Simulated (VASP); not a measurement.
# CsIrO3 (Pm-3m) in VASP: notebook

Runs on CsIrO3. Level: PBEsol. Tasks: relaxation of cell and atoms.

Program: VASP 6.6.1. These are calculated values, not measurements. Logs are shortened: lines on timing, memory, paths and dates and some standing lists are left out, and cuts for length are marked.

**1. The cell of the first run**

It takes space group Pm-3m (No. 221, cubic). The conventional cell has a = 4.094 Å, b = 4.094 Å, c = 4.094 Å, α = 90.00°, β = 90.00°, γ = 90.00°. Cs (site symmetry m-3m) has 12 O at 2.89 Å and 8 Ir at 3.55 Å within 3.8 Å. Ir (site symmetry m-3m) has 6 O at 2.05 Å within 2.7 Å. O (site symmetry 4/mmm) has 2 Ir at 2.05 Å within 2.7 Å.

**2. Relaxation of cell and atoms, PBEsol**

File INCAR:

```
SYSTEM = CsIrO3
ALGO = Normal
EDIFF = 1E-7
EDIFFG = -0.02
ENCUT = 600
GGA = PS
IBRION = 2
ISIF = 3
ISMEAR = 1
LASPH = .TRUE.
LCHARG = .FALSE.
LREAL = .FALSE.
LWAVE = .FALSE.
NELM = 60
NSW = 80
PREC = Accurate
SIGMA = 0.1
```

File KPOINTS:

```
k-points
0
G
  6 6 6
  0 0 0
```

File POSCAR:

```
CsIrO3
1.0
    4.0936800000      0.0000000000      0.0000000000
    0.0000000000      4.0936800000      0.0000000000
    0.0000000000      0.0000000000      4.0936800000
Cs Ir O
1 1 3
Direct
    0.0000000000      0.0000000000      0.0000000000
    0.5000000000      0.5000000000      0.5000000000
    0.5000000000      0.5000000000      0.0000000000
    0.5000000000      0.0000000000      0.5000000000
    0.0000000000      0.5000000000      0.5000000000
```

Potentials or basis: VASP PAW PBE potentials, release 64 (Cs_sv, Ir, O).

Command:

```sh
$ cat potpaw_PBE.64/Cs_sv/POTCAR potpaw_PBE.64/Ir/POTCAR potpaw_PBE.64/O/POTCAR > POTCAR
$ mpirun -np 1 vasp_std > vasp.out
```

OUTCAR:

```text
SYSTEM = CsIrO3
   EDIFF = 1E-7
   EDIFFG = -0.02
   ENCUT = 600
   GGA = PS
   IBRION = 2
   ISIF = 3
   ISMEAR = 1
   LASPH = .TRUE.
   LREAL = .FALSE.
   NELM = 60
   NSW = 80
   PREC = Accurate

 ion  position               nearest neighbor table
   1  0.000  0.000  0.000-
   2  0.500  0.500  0.500-   3 2.05   4 2.05   5 2.05   3 2.05   4 2.05   5 2.05
   3  0.500  0.500  0.000-   2 2.05   2 2.05
   4  0.500  0.000  0.500-   2 2.05   2 2.05
   5  0.000  0.500  0.500-   2 2.05   2 2.05

  LATTYP: Found a simple cubic cell.
 ALAT       =     4.0936800000

  Lattice vectors:

 A1 = (   4.0936800000,   0.0000000000,   0.0000000000)
 A2 = (   0.0000000000,   4.0936800000,   0.0000000000)
 A3 = (   0.0000000000,   0.0000000000,   4.0936800000)

Analysis of symmetry for initial positions (statically):
=====================================================================
 Subroutine PRICEL returns:
 Original cell was already a primitive cell.

 Routine SETGRP: Setting up the symmetry group for a
 simple cubic supercell.

 Subroutine GETGRP returns: Found 48 space group operations
 (whereof 48 operations were pure point group operations)
 out of a pool of 48 trial point group operations.

The static configuration has the point symmetry O_h .

Analysis of symmetry for dynamics (positions and initial velocities):
=====================================================================
 Subroutine PRICEL returns:
 Original cell was already a primitive cell.

 Routine SETGRP: Setting up the symmetry group for a
 simple cubic supercell.

 Subroutine GETGRP returns: Found 48 space group operations
 (whereof 48 operations were pure point group operations)
 out of a pool of 48 trial point group operations.

The dynamic configuration has the point symmetry O_h .

 Subroutine INISYM returns: Found 48 space group operations
 (whereof 48 operations are pure point group operations),
 and found     1 'primitive' translations

----------------------------------------------------------------------------------------

                                     Primitive cell

  volume of cell :      68.6028

  direct lattice vectors                    reciprocal lattice vectors
     4.093680000  0.000000000  0.000000000     0.244278986  0.000000000  0.000000000
     0.000000000  4.093680000  0.000000000     0.000000000  0.244278986  0.000000000
     0.000000000  0.000000000  4.093680000     0.000000000  0.000000000  0.244278986

  length of vectors
     4.093680000  4.093680000  4.093680000     0.244278986  0.244278986  0.244278986

  position of ions in fractional coordinates (direct lattice)
     0.000000000  0.000000000  0.000000000
     0.500000000  0.500000000  0.500000000
     0.500000000  0.500000000  0.000000000
     0.500000000  0.000000000  0.500000000
     0.000000000  0.500000000  0.500000000

  ion indices of the primitive-cell ions
   primitive index   ion index
                 1           1
                 2           2
                 3           3
                 4           4
                 5           5

----------------------------------------------------------------------------------------

 KPOINTS: k-points

Automatic generation of k-mesh.
 Grid dimensions read from file:
 generate k-points for:    6    6    6

 Generating k-lattice:

  Cartesian coordinates                     Fractional coordinates (reciprocal lattice)
     0.040713164  0.000000000  0.000000000     0.166666667  0.000000000  0.000000000
     0.000000000  0.040713164  0.000000000     0.000000000  0.166666667  0.000000000
     0.000000000  0.000000000  0.040713164     0.000000000  0.000000000  0.166666667

  Length of vectors
     0.040713164  0.040713164  0.040713164

  Shift w.r.t. Gamma in fractional coordinates (k-lattice)
     0.000000000  0.000000000  0.000000000

 Subroutine IBZKPT returns following result:
 ===========================================

 Found     20 irreducible k-points:

 Following reciprocal coordinates:
            Coordinates               Weight
  0.000000  0.000000  0.000000      1.000000
  0.166667  0.000000  0.000000      6.000000
  0.333333  0.000000  0.000000      6.000000
  0.500000  0.000000  0.000000      3.000000
  0.166667  0.166667  0.000000     12.000000
  0.333333  0.166667  0.000000     24.000000
[... 12 lines left out ...]
  0.500000  0.500000  0.333333      6.000000
  0.500000  0.500000  0.500000      1.000000
   k-points           NKPTS =     20   k-points in BZ     NKDIM =     20   number of bands    NBANDS=     22
   number of dos      NEDOS =    301   number of ions     NIONS =      5
   total plane-waves  NPLWV =  46656
   dimension x,y,z NGX =    36 NGY =   36 NGZ =   36
   dimension x,y,z NGXF=    72 NGYF=   72 NGZF=   72
   ions per type =               1   1   3
   NGX,Y,Z   is equivalent  to a cutoff of  14.62, 14.62, 14.62 a.u.
   NGXF,Y,Z  is equivalent  to a cutoff of  29.24, 29.24, 29.24 a.u.
 SYSTEM =  CsIrO3
   PREC   = accura    normal or accurate (medium, high low for compatibility)
   ISTART =      0    job   : 0-new  1-cont  2-samecut
   ICHARG =      2    charge: 1-file 2-atom 10-const
   ISPIN  =      1    spin polarized calculation?
   LNONCOLLINEAR =      F non collinear calculations
   LSORBIT =      F    spin-orbit coupling
   LASPH  =      T    aspherical Exc in radial PAW
   ENCUT  =  600.0 eV  44.10 Ry    6.64 a.u.   8.18  8.18  8.18*2*pi/ulx,y,z
   NELM   =     60;   NELMIN=  2; NELMDL= -5     # of ELM steps
   EDIFF  = 0.1E-06   stopping-criterion for ELM
   LREAL  =      F    real-space projection
   EDIFFG = -.2E-01   stopping-criterion for IOM
   NSW    =     80    number of steps for IOM
   IBRION =      2    ionic relax: 0-MD 1-quasi-New 2-CG
   NFREE  =      1    steps in history (QN), initial steepest desc. (CG)
   ISIF   =      3    stress and relaxation
   ISYM   =      2    0-nonsym 1-usesym 2-fastsym
   POTIM  = 0.5000    time-step for ionic-motion
   TEBEG  =    0.0;   TEEND  =   0.0 temperature during run
   PSTRESS=    0.0 pullay stress
   NELECT =      36.0000    total number of electrons
   NUPDOWN=      -1.0000    fix difference up-down
   EMIN   =  10.00;   EMAX   =-10.00  energy-range for DOS
   EFERMI =   0.00;   METHOD = LEGACY
   ISMEAR =     1;   SIGMA  =   0.10  broadening in eV -4-tet -1-fermi 0-gaus
   EFERMI_NEDOS =   21; number of points for ismear=-14 and -15
   IALGO  =     38    algorithm
   IMIX   =      4    mixing-type and parameters
     AMIX     =   0.40;   BMIX     =  1.00
     AMIX_MAG =   1.60;   BMIX_MAG =  1.00
  volume/ion in A,a.u.               =      13.72        92.59
  Fermi-wavevector in a.u.,A,eV,Ry     =   1.320470  2.495326 23.723666  1.743640
  Thomas-Fermi vector in A             =   2.450294
   LORBIT       =      0    0 simple, 1 ext, 2 COOP (PROOUT), +10 PAW based schemes
   GGA     = PS    functional components
   LHFCALC =     F    Hartree Fock is set to
   AEXX    =    0.0000 exact exchange contribution
   IVDW    =     0    specifies the selected vdW correction
   LEPSILON=     F    determine dielectric tensor
   LRPA    =     F    only Hartree local field effects (RPA)
 conjugate gradient relaxation of ions
 non-spin polarized calculation
 Methfessel and Paxton  Order N= 1 SIGMA  =   0.10
  energy-cutoff  :      600.00
  volume of cell :       68.60
 maximum number of plane-waves:      2320
 NGX is ok and might be reduce to    36
   NGX = 17   NGY = 17   NGZ = 17

--------------------------------------- Ionic step        1  -------------------------------------------

 number of electron      35.9999988 magnetization

 Free energy of the ion-electron system (eV)
  ---------------------------------------------------
  ext. energy  EPLUGINS =         0.00000000
  ---------------------------------------------------
  free energy    TOTEN  =       -29.99090161 eV

  energy without entropy =      -29.98974594  energy(sigma->0) =      -29.99051638

------------------------ aborting loop because EDIFF is reached ----------------------------------------

  FORCE on cell =-STRESS in cart. coord.  units (eV):
  Direction    XX          YY          ZZ          XY          YZ          ZX
  --------------------------------------------------------------------------------------
  -------------------------------------------------------------------------------------
  Total       -3.1945278     -3.1945278     -3.1945278     -0.0000000     -0.0000000     -0.0000000
  in kB      -74.6063138    -74.6063138    -74.6063138     -0.0000000     -0.0000000     -0.0000000
  external PRESSURE =     -74.6063138 kB  Pullay stress =       0.0000000 kB

 VOLUME and BASIS-vectors are now :
 -----------------------------------------------------------------------------
  energy-cutoff  :      600.00
  volume of cell :       68.60
      direct lattice vectors                 reciprocal lattice vectors
     4.093680000  0.000000000  0.000000000     0.244278986  0.000000000  0.000000000
     0.000000000  4.093680000  0.000000000     0.000000000  0.244278986  0.000000000
     0.000000000  0.000000000  4.093680000     0.000000000  0.000000000  0.244278986
[... 40 lines left out ...]
 POSITION                                       TOTAL-FORCE (eV/Angst)
 -----------------------------------------------------------------------------------
      0.00000      0.00000      0.00000         0.000000      0.000000      0.000000
      1.98375      1.98375      1.98375         0.000000     -0.000000      0.000000
      1.98375      1.98375     -0.00000         0.000000      0.000000      0.000000
      1.98375     -0.00000      1.98375         0.000000     -0.000000      0.000000
      0.00000      1.98375      1.98375        -0.000000     -0.000000      0.000000
 -----------------------------------------------------------------------------------
    total drift:                                0.000000      0.000000      0.000000

  FREE ENERGIE OF THE ION-ELECTRON SYSTEM (eV)
  ---------------------------------------------------
  free  energy   TOTEN  =       -30.0179763777 eV

  energy  without entropy=      -30.0203755933  energy(sigma->0) =      -30.01877612

--------------------------------------- Ionic step        3  -------------------------------------------

 number of electron      35.9999996 magnetization

 Free energy of the ion-electron system (eV)
  ---------------------------------------------------
  ext. energy  EPLUGINS =         0.00000000
  ---------------------------------------------------
  free energy    TOTEN  =       -30.07831697 eV

  energy without entropy =      -30.08047216  energy(sigma->0) =      -30.07903536

 E-fermi :   4.4432     XC(G=0): -11.8969

 val. band max:        4.4343948738   @ k =   0.1667   0.1667   0.0000
 cond. band min:       4.4665623987   @ k =   0.5000   0.1667   0.1667
 fundamental gap:      0.0321675249
 Fermi energy:         4.4432143572

 k-point     1 :       0.0000    0.0000    0.0000
  band No.  band energies     occupation
      1     -16.0618      2.00000
      2     -13.7546      2.00000
      3     -13.7546      2.00000
      4     -13.2109      2.00000
      5      -2.6683      2.00000
      6      -2.6683      2.00000
[... 14 lines left out ...]
     21       3.7796      2.00000
     22       9.7947      0.00000
[... 495 lines left out ...]
 POSITION                                       TOTAL-FORCE (eV/Angst)
 -----------------------------------------------------------------------------------
      0.00000      0.00000      0.00000         0.000000      0.000000      0.000000
      2.01134      2.01134      2.01134         0.000000     -0.000000      0.000000
      2.01134      2.01134     -0.00000        -0.000000      0.000000      0.000000
      2.01134     -0.00000      2.01134         0.000000     -0.000000      0.000000
      0.00000      2.01134      2.01134        -0.000000     -0.000000      0.000000
 -----------------------------------------------------------------------------------
    total drift:                                0.000000      0.000000      0.000000

  FREE ENERGIE OF THE ION-ELECTRON SYSTEM (eV)
  ---------------------------------------------------
  free  energy   TOTEN  =       -30.0783169665 eV

  energy  without entropy=      -30.0804721557  energy(sigma->0) =      -30.07903536

 reached required accuracy - stopping structural energy minimisation
```

It took 43 s on 1 thread of Intel Xeon 6975P-C (Granite Rapids), shared host; peak memory 0.23 GiB.

What came out:

```
Free energy                           : -30.0783 eV
Relaxed volume                        : 13.02 Å³/atom
Relaxed cell                          : a = 4.023 Å, b = 4.023 Å, c = 4.023 Å, α = 90.00°, β = 90.00°, γ = 90.00°
Space group after relaxing (to 0.1 Å) : Pm-3m (No. 221)
Energy gained by relaxing             : 17.5 meV/atom
Ionic steps                           : 3
Pressure after relaxing               : 0.0 GPa
Band gap on the k mesh                : zero (bands 18 and 19 overlap by 2.33 eV)
```

The path:
| step | energy change (eV) | largest force (eV/Å) | pressure (GPa) | volume (Å³) |
| --- | --- | --- | --- | --- |
| 1 | 0.0000 | 0.0000 | -7.46 | 68.60 |
| 2 | -0.0271 | 0.0000 | 7.73 | 62.45 |
| 3 | -0.0874 | 0.0000 | -0.03 | 65.09 |

Final structure:
```
CELL_PARAMETERS angstrom
4.02268 0.00000 0.00000
0.00000 4.02268 0.00000
0.00000 0.00000 4.02268
ATOMIC_POSITIONS crystal
Cs 0.00000 0.00000 0.00000
Ir 0.50000 0.50000 0.50000
O 0.50000 0.50000 0.00000
O 0.50000 0.00000 0.50000
O 0.00000 0.50000 0.50000
```

Levels at points of the mesh, in eV from the Fermi level:
| k point | band 14 | band 15 | band 16 | band 17 | band 18 | band 19 | band 20 | band 21 | band 22 |
| --- | --- | --- | --- | --- | --- | --- | --- | --- | --- |
| (0.00, 0.00, 0.00) | -2.49 | -2.49 | -2.49 | -1.24 | -1.24 | -1.24 | -0.66 | -0.66 | 5.35 |
| (0.50, 0.00, 0.00) | -3.07 | -3.04 | -2.49 | -2.49 | -0.66 | 0.10 | 0.10 | 2.15 | 7.67 |
| (0.50, 0.50, 0.00) | -1.49 | -1.48 | -1.48 | -0.06 | -0.06 | 0.43 | 0.56 | 5.55 | 8.23 |
| (0.50, 0.50, 0.50) | -1.45 | -1.45 | -1.45 | 1.10 | 1.10 | 1.10 | 5.55 | 5.55 | 6.90 |

Caveat: the PAW data sets were made with another functional, which shifts forces and pressure a little; spin-orbit coupling is left out, which moves the levels of the heavy elements.

(Part 1 of 2 ends here.)

The gap in the log of VASP goes by the Fermi energy; the results here count the filled bands.